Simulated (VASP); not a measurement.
# LuH2: how numerical settings change the zone-centre modes

How far do the zone-centre frequencies of LuH2 depend on the numerical settings? The starting structure is a measured crystal structure from the Crystallography Open Database.

Main program and level: VASP 6.6.1; Kohn-Sham DFT with plane waves and PAW; LDA.

## (1) The starting structure

Symmetry: Fm-3m, No. 225, cubic system. The conventional cell has a = 5.033 Å, b = 5.033 Å, c = 5.033 Å, α = 90.00°, β = 90.00°, γ = 90.00°. Nearest to Lu lie 8 H at 2.18 Å. H has 4 Lu at 2.18 Å nearest. Farther neighbours are not listed.

Coordinates:

```cif
data_structure
_symmetry_space_group_name_H-M 'P 1'
_symmetry_Int_Tables_number 1
_cell_length_a 3.5589
_cell_length_b 3.5589
_cell_length_c 3.5589
_cell_angle_alpha 60.000
_cell_angle_beta 60.000
_cell_angle_gamma 60.000
_cell_volume 31.87
loop_
_atom_site_label
_atom_site_type_symbol
_atom_site_fract_x
_atom_site_fract_y
_atom_site_fract_z
_atom_site_occupancy
Lu1 Lu 0.00000 0.00000 0.00000 1
H2 H 0.75000 0.75000 0.75000 1
H3 H 0.25000 0.25000 0.25000 1
```

## (2) Reference modes

The cell comes from a relaxation at this level, not shown (29.73 Å³).

INCAR reads:

```
SYSTEM = LuH2
PREC = Accurate
ENCUT = 450
EDIFF = 1E-08
NELM = 100
ISMEAR = 1
SIGMA = 0.15
LREAL = .FALSE.
ALGO = Normal
GGA = CA
NBANDS = 11
LORBIT = 11
LWAVE = .FALSE.
LCHARG = .FALSE.
KPAR = 2
IBRION = 8
ISIF = 2
```

POSCAR reads:

```
LuH2
1.0
    0.0000000000      2.4588198361      2.4588198361
    2.4588198361      0.0000000000      2.4588198361
    2.4588198361      2.4588198361      0.0000000000
Lu H
1 2
Direct
    0.0000000000      0.0000000000      0.0000000000
    0.7500000000      0.7500000000      0.7500000000
    0.2500000000      0.2500000000      0.2500000000
```

KPOINTS reads:

```
Automatic mesh
0
Gamma
12 12 12
0 0 0
```

Potentials, in the order of the species: Lu_3 and H (PBE family, release 64).

Run with:

```console
> mpirun -np 2 vasp_std
```

The log of the run:

```text
[banner, memory and clock lines left out]
running    2 mpi-ranks, on    1 nodes
 distrk:  each k-point on    1 cores,    2 groups
 distr:  one band on    1 cores,    1 groups

 POSCAR found type information on POSCAR LuH
 POSCAR found :  2 types and       3 ions
|                                                                             |
|               ----> ADVICE to this user running VASP <----                  |
|                                                                             |
|     You enforced a specific xc type in the INCAR file but a different       |
|     [... a line on the potential file left out ...]
|     I HOPE YOU KNOW WHAT YOU ARE DOING!                                     |
|                                                                             |

 LDA part: xc-table for (Slater(with rela. corr.)+CA(PZ))
 , standard interpolation
 POSCAR, INCAR and KPOINTS ok, starting setup
 FFT: planning ... GRIDC
 FFT: planning ... GRID_SOFT
 FFT: planning ... GRID
 WAVECAR not read
 entering main loop
       N       E                     dE             d eps       ncg     rms          rms(c)
DAV:   1     0.127219612005E+02    0.12722E+02   -0.49957E+03  2487   0.959E+02
DAV:   2    -0.139558481798E+02   -0.26678E+02   -0.25769E+02  2547   0.381E+02
DAV:   3    -0.145603926891E+02   -0.60454E+00   -0.60331E+00  2527   0.478E+01
DAV:   4    -0.145638776304E+02   -0.34849E-02   -0.34839E-02  2473   0.161E+00
DAV:   5    -0.145638843246E+02   -0.66942E-05   -0.66900E-05  2236   0.699E-02    0.271E+01
DAV:   6    -0.141426044517E+02    0.42128E+00   -0.35868E-01  2572   0.907E+00    0.170E+01
DAV:   7    -0.140518211315E+02    0.90783E-01   -0.54752E-01  2573   0.109E+01    0.174E+00
DAV:   8    -0.140377257562E+02    0.14095E-01   -0.56640E-02  2607   0.378E+00    0.144E-01
DAV:   9    -0.140375644148E+02    0.16134E-03   -0.20201E-03  2549   0.560E-01    0.712E-02
DAV:  10    -0.140375604616E+02    0.39532E-05   -0.14819E-04  2576   0.161E-01    0.820E-02
DAV:  11    -0.140375556517E+02    0.48099E-05   -0.16318E-05  2589   0.640E-02    0.194E-03
DAV:  12    -0.140375557233E+02   -0.71624E-07   -0.62141E-07  2339   0.797E-03    0.263E-03
DAV:  13    -0.140375557237E+02   -0.39063E-09   -0.36982E-09  1203   0.826E-04
   1 F= -.14037556E+02 E0= -.14037653E+02  d E =0.290392E-03
 Linear response reoptimize wavefunctions to high precision
DAV:   1    -0.140375557179E+02    0.58071E-08   -0.88481E-09  2554   0.143E-03
DAV:   2    -0.140375557179E+02   -0.16371E-10   -0.30509E-10  1121   0.153E-04
 Linear response DOF=           2
 Linear response progress:
  Degree of freedom:   1/  2
       N       E                     dE             d eps       ncg     rms          rms(c)
RMM:   1    -0.297432605009E+00   -0.29743E+00   -0.33028E+02  3619   0.957E+02
RMM:   2    -0.934087843271E-01    0.20402E+00   -0.26034E-01  8819   0.438E+00    0.280E-01
RMM:   3    -0.931265303073E-01    0.28225E-03   -0.10322E-02  7901   0.132E+00    0.104E-01
RMM:   4    -0.931228316891E-01    0.36986E-05   -0.17956E-03  8705   0.290E-01    0.302E-02
RMM:   5    -0.931269404329E-01   -0.41087E-05   -0.17131E-04  8566   0.824E-02    0.845E-03
RMM:   6    -0.931395962125E-01   -0.12656E-04   -0.20729E-05  9333   0.170E-02    0.378E-03
RMM:   7    -0.931457326518E-01   -0.61364E-05   -0.37862E-06  8526   0.116E-02    0.670E-04
RMM:   8    -0.931453444659E-01    0.38819E-06   -0.45582E-07  8878   0.222E-03    0.511E-04
RMM:   9    -0.931450786513E-01    0.26581E-06   -0.50504E-08  8698   0.104E-03    0.575E-05
RMM:  10    -0.931450425425E-01    0.36109E-07   -0.79786E-09  8954   0.283E-04    0.138E-05
RMM:  11    -0.931449477785E-01    0.94764E-07    0.38642E-09  8744   0.190E-04    0.475E-06
RMM:  12    -0.931449771051E-01   -0.29327E-07    0.19271E-08  8977   0.147E-04    0.144E-06
RMM:  13    -0.931449853663E-01   -0.82613E-08    0.11725E-08  8726   0.137E-04    0.126E-06
 first order change of Fermi-energy   0.10786E-03
 force on displaced ion       1 direction 1 :  -7.883   0.000   0.000
 Linear response progress:
  Degree of freedom:   2/  2
       N       E                     dE             d eps       ncg     rms          rms(c)
RMM:   1    -0.196085247134E-01   -0.19609E-01   -0.37058E-02  7754   0.920E+00
RMM:   2    -0.163193045498E-01    0.32892E-02   -0.41180E-03 13179   0.629E-01    0.202E-01
RMM:   3    -0.166594491587E-01   -0.34014E-03   -0.21768E-04 13201   0.135E-01    0.120E-01
RMM:   4    -0.173330633906E-01   -0.67361E-03   -0.94618E-05 12992   0.111E-01    0.480E-03
RMM:   5    -0.173257854060E-01    0.72780E-05   -0.41385E-06 13308   0.289E-02    0.334E-03
RMM:   6    -0.173403479401E-01   -0.14563E-04   -0.34504E-07 13187   0.909E-03    0.570E-04
RMM:   7    -0.173417681149E-01   -0.14202E-05   -0.54990E-08 14182   0.249E-03    0.154E-04
RMM:   8    -0.173419817751E-01   -0.21366E-06   -0.36575E-09 13557   0.711E-04    0.543E-05
RMM:   9    -0.173419580979E-01    0.23677E-07   -0.57971E-10 14140   0.229E-04    0.156E-05
RMM:  10    -0.173420211240E-01   -0.63026E-07   -0.28231E-10 13683   0.891E-05    0.557E-06
RMM:  11    -0.173420177552E-01    0.33689E-08   -0.28549E-10 14391   0.438E-05    0.171E-06
 first order change of Fermi-energy  -0.85943E-05
 force on displaced ion       2 direction 1 :  -4.831  -0.000  -0.000
 Linear response finished
```

It took 27 s on 2 MPI ranks of Intel Xeon 6975P-C (Granite Rapids), shared host; peak memory 0.53 GiB.

The logs omit lines about the potential files and the build; timing stands in the text.

OUTCAR, selected parts (step 2):

```text
ion  position               nearest neighbor table
   1  0.000  0.000  0.000-   2 2.13   2 2.13   2 2.13   2 2.13   3 2.13   3 2.13   3 2.13   3 2.13

  LATTYP: Found a face centered cubic cell.
 ALAT       =     4.9176396722

 Subroutine GETGRP returns: Found 48 space group operations
 (whereof 48 operations were pure point group operations)

The static configuration has the point symmetry O_h .

 Found     72 irreducible k-points:

   k-points           NKPTS =     72   k-points in BZ     NKDIM =     72   number of bands    NBANDS=     11

   dimension x,y,z NGX =    24 NGY =   24 NGZ =   24
   dimension x,y,z NGXF=    48 NGYF=   48 NGZF=   48

   ENCUT  =  450.0 eV  33.07 Ry    5.75 a.u.   6.01  6.01  6.01*2*pi/ulx,y,z

   NELECT =      11.0000    total number of electrons

 k-points in reciprocal lattice and weights: Automatic mesh
   0.00000000  0.00000000  0.00000000       0.001
   0.08333333  0.00000000  0.00000000       0.005
   0.16666667  0.00000000  0.00000000       0.005
   0.25000000  0.00000000  0.00000000       0.005
   0.33333333  0.00000000  0.00000000       0.005
   0.41666667  0.00000000  0.00000000       0.005
   0.50000000  0.00000000  0.00000000       0.002
   0.08333333  0.08333333  0.00000000       0.003
   0.16666667  0.08333333  0.00000000       0.014
[...]
-0.33333333  0.50000000  0.16666667       0.007
  -0.25000000  0.50000000  0.25000000       0.003

 average (electrostatic) potential at core
       1 -31.3859       2 -33.0381       3 -33.0381

  Total       -0.0009491     -0.0009491     -0.0009491     -0.0000000      0.0000000      0.0000000
  in kB       -0.0511448     -0.0511448     -0.0511448     -0.0000000      0.0000000      0.0000000
  external PRESSURE =      -0.0511448 kB  Pullay stress =       0.0000000 kB

  energy-cutoff  :      450.00
  volume of cell :       29.73
      direct lattice vectors                 reciprocal lattice vectors
     0.000000000  2.458819836  2.458819836    -0.203349588  0.203349588  0.203349588
     2.458819836  0.000000000  2.458819836     0.203349588 -0.203349588  0.203349588
     2.458819836  2.458819836  0.000000000     0.203349588  0.203349588 -0.203349588

 POSITION                                       TOTAL-FORCE (eV/Angst)
 -----------------------------------------------------------------------------------
      0.00000      0.00000      0.00000        -0.000000     -0.000000     -0.000000
      3.68823      3.68823      3.68823         0.000000      0.000000      0.000000
      1.22941      1.22941      1.22941        -0.000000     -0.000000     -0.000000
 -----------------------------------------------------------------------------------
    total drift:                               -0.000000      0.000000      0.000000

 Eigenvectors and eigenvalues of the dynamical matrix
 ----------------------------------------------------

   1 f  =   37.406343 THz   235.030983 2PiTHz 1247.741287 cm-1   154.700134 meV
             X         Y         Z           dx          dy          dz
      0.000000  0.000000  0.000000     0.000000    0.000000   -0.000000
      3.688230  3.688230  3.688230    -0.702482   -0.080742   -0.000000
      1.229410  1.229410  1.229410     0.702482    0.080742   -0.000000

   2 f  =   37.406343 THz   235.030983 2PiTHz 1247.741287 cm-1   154.700134 meV
             X         Y         Z           dx          dy          dz
      0.000000  0.000000  0.000000     0.000000    0.000000   -0.000000
      3.688230  3.688230  3.688230     0.000000    0.000000   -0.707107
      1.229410  1.229410  1.229410    -0.000000   -0.000000    0.707107

   3 f  =   37.406343 THz   235.030983 2PiTHz 1247.741287 cm-1   154.700134 meV
             X         Y         Z           dx          dy          dz
      0.000000  0.000000  0.000000    -0.000000    0.000000    0.000000
      3.688230  3.688230  3.688230     0.080742   -0.702482   -0.000000
      1.229410  1.229410  1.229410    -0.080742    0.702482    0.000000

   4 f  =   31.199108 THz   196.029779 2PiTHz 1040.690233 cm-1   129.029086 meV
             X         Y         Z           dx          dy          dz
      0.000000  0.000000  0.000000     0.101808    0.022543   -0.020970
      3.688230  3.688230  3.688230    -0.672993   -0.149021    0.138623
      1.229410  1.229410  1.229410    -0.672993   -0.149021    0.138623

   5 f  =   31.199108 THz   196.029779 2PiTHz 1040.690233 cm-1   129.029086 meV
             X         Y         Z           dx          dy          dz
      0.000000  0.000000  0.000000     0.019238    0.009982    0.104130
      3.688230  3.688230  3.688230    -0.127174   -0.065984   -0.688343
      1.229410  1.229410  1.229410    -0.127174   -0.065984   -0.688343

   6 f  =   31.199108 THz   196.029779 2PiTHz 1040.690233 cm-1   129.029086 meV
             X         Y         Z           dx          dy          dz
      0.000000  0.000000  0.000000    -0.024038    0.103465   -0.005477
      3.688230  3.688230  3.688230     0.158904   -0.683946    0.036204
      1.229410  1.229410  1.229410     0.158904   -0.683946    0.036204

   7 f/i=    0.001662 THz     0.010446 2PiTHz    0.055454 cm-1     0.006875 meV
             X         Y         Z           dx          dy          dz
      0.000000  0.000000  0.000000     0.521474    0.846612    0.000242
      3.688230  3.688230  3.688230     0.039443    0.064036    0.000018
      1.229410  1.229410  1.229410     0.039443    0.064036    0.000018

   8 f/i=    0.001662 THz     0.010446 2PiTHz    0.055454 cm-1     0.006875 meV
             X         Y         Z           dx          dy          dz
      0.000000  0.000000  0.000000     0.846600   -0.521465   -0.005536
      3.688230  3.688230  3.688230     0.064035   -0.039443   -0.000419
      1.229410  1.229410  1.229410     0.064035   -0.039443   -0.000419

   9 f/i=    0.001662 THz     0.010446 2PiTHz    0.055454 cm-1     0.006875 meV
             X         Y         Z           dx          dy          dz
      0.000000  0.000000  0.000000     0.004587   -0.003109    0.994312
      3.688230  3.688230  3.688230     0.000347   -0.000235    0.075208
      1.229410  1.229410  1.229410     0.000347   -0.000235    0.075208

 ELASTIC MODULI CONTR FROM IONIC RELAXATION (kBar)
 Direction    XX          YY          ZZ          XY          YZ          ZX
 --------------------------------------------------------------------------------
 XX          -0.0000     -0.0000      0.0000     -0.0000      0.0000      0.0000
 YY          -0.0000     -0.0000     -0.0000      0.0000      0.0000      0.0000
 ZZ           0.0000     -0.0000     -0.0000      0.0000     -0.0000      0.0000
 XY          -0.0000      0.0000      0.0000   -351.7135      0.0000     -0.0000
 YZ           0.0000      0.0000     -0.0000      0.0000   -351.7135     -0.0000
 ZX           0.0000      0.0000      0.0000     -0.0000     -0.0000   -351.7135
 --------------------------------------------------------------------------------
```

The data set Lu_3 holds the 4f electrons frozen in the core, so no f bands or f moments appear. This run has no spin polarisation. Its electron count is odd, so without a moment it is a metal by construction. Energies printed during the response cycles are not total energies of the cell. The PAW data sets were made with PBE, a small mismatch for LDA.

Reference: the zone-centre modes are T2g 1247.7, T1u 1040.7 cm⁻¹.

## (3) Modes with a 7×7×7 mesh

Against step 2 the input has a 7×7×7 mesh.

INCAR is that of step 2.

POSCAR is that of step 2.

KPOINTS reads:

```
Automatic mesh
0
Gamma
7 7 7
0 0 0
```

Run with:

```console
> mpirun -np 2 vasp_std
```

The log of the run:

```text
[banner, memory and clock lines left out]
running    2 mpi-ranks, on    1 nodes
[...]
[... a notice as in an earlier step ...]

 LDA part: xc-table for (Slater(with rela. corr.)+CA(PZ))
 , standard interpolation
 POSCAR, INCAR and KPOINTS ok, starting setup
[...]
entering main loop
       N       E                     dE             d eps       ncg     rms          rms(c)
DAV:   1     0.145691292457E+02    0.14569E+02   -0.49780E+03   687   0.960E+02
DAV:   2    -0.139024221250E+02   -0.28472E+02   -0.27575E+02   705   0.391E+02
DAV:   3    -0.145728426830E+02   -0.67042E+00   -0.66890E+00   689   0.489E+01
DAV:   4    -0.145757152631E+02   -0.28726E-02   -0.28714E-02   716   0.152E+00
[...]
DAV:  11    -0.140498734345E+02    0.44665E-05   -0.16016E-05   699   0.632E-02    0.301E-03
DAV:  12    -0.140498735141E+02   -0.79595E-07   -0.58206E-07   678   0.758E-03    0.191E-03
DAV:  13    -0.140498735155E+02   -0.14273E-08   -0.52182E-09   353   0.772E-04
   1 F= -.14049874E+02 E0= -.14050188E+02  d E =0.943031E-03
[...]
RMM:  16    -0.932697118283E-01   -0.98157E-09   -0.77139E-07  1756   0.211E-03    0.675E-06
RMM:  17    -0.932697094890E-01    0.23392E-08   -0.84865E-07  2110   0.212E-03    0.640E-06
RMM:  18    -0.932697111424E-01   -0.16533E-08   -0.77734E-07  1804   0.212E-03    0.612E-06
 first order change of Fermi-energy   0.91240E-04
 force on displaced ion       1 direction 1 :  -7.824   0.000   0.000
 Linear response progress:
  Degree of freedom:   2/  2
       N       E                     dE             d eps       ncg     rms          rms(c)
RMM:   1    -0.195351341072E-01   -0.19535E-01   -0.36220E-02  1780   0.918E+00
RMM:   2    -0.163187555958E-01    0.32164E-02   -0.40815E-03  3038   0.622E-01    0.196E-01
RMM:   3    -0.166576245437E-01   -0.33887E-03   -0.22532E-04  3004   0.137E-01    0.118E-01
RMM:   4    -0.173304215385E-01   -0.67280E-03   -0.94689E-05  2991   0.110E-01    0.480E-03
[...]
RMM:   9    -0.173396492360E-01   -0.15369E-07   -0.17132E-08  3223   0.426E-04    0.153E-05
RMM:  10    -0.173396956441E-01   -0.46408E-07   -0.15621E-08  3109   0.364E-04    0.534E-06
RMM:  11    -0.173396874378E-01    0.82063E-08   -0.15783E-08  3318   0.323E-04    0.207E-06
 first order change of Fermi-energy  -0.60915E-05
 force on displaced ion       2 direction 1 :  -4.845   0.000   0.000
 Linear response finished
```

Run time: 9.8 s. Hardware: 2 MPI ranks; peak memory 0.31 GiB; 19 s of CPU time.

Parts of OUTCAR (step 3):

```text
  Total       -0.0089865     -0.0089865     -0.0089865     -0.0000000     -0.0000000      0.0000000
  in kB       -0.4842765     -0.4842765     -0.4842765     -0.0000000     -0.0000000      0.0000000
  external PRESSURE =      -0.4842765 kB  Pullay stress =       0.0000000 kB

 POSITION                                       TOTAL-FORCE (eV/Angst)
 -----------------------------------------------------------------------------------
      0.00000      0.00000      0.00000         0.000000     -0.000000      0.000000
      3.68823      3.68823      3.68823        -0.000000     -0.000000      0.000000
      1.22941      1.22941      1.22941        -0.000000      0.000000     -0.000000
 -----------------------------------------------------------------------------------
    total drift:                               -0.000000      0.000000      0.000000

[... 1 part as in an earlier step ...]

[... 1 further part left out ...]
```

With a 7×7×7 mesh the modes are T2g 1253.9, T1u 1036.7 cm⁻¹; the largest shift is +6.2 cm⁻¹, in T2g, from the reference.

(Continued in part 2 of 2.)

[Lines on the potential files, build, host, timing and source positions are cut from VASP's logs without a mark.]

[Logs are printed without paths, hosts, clocks, repeated set-up lines and the standing remarks that a program may print on its own settings, such as how far it seeks lower states.]

[Hosts, paths, dates, database ids (printed as entryN), source tags and the programs' standing remarks are cut or masked in the printed files.]
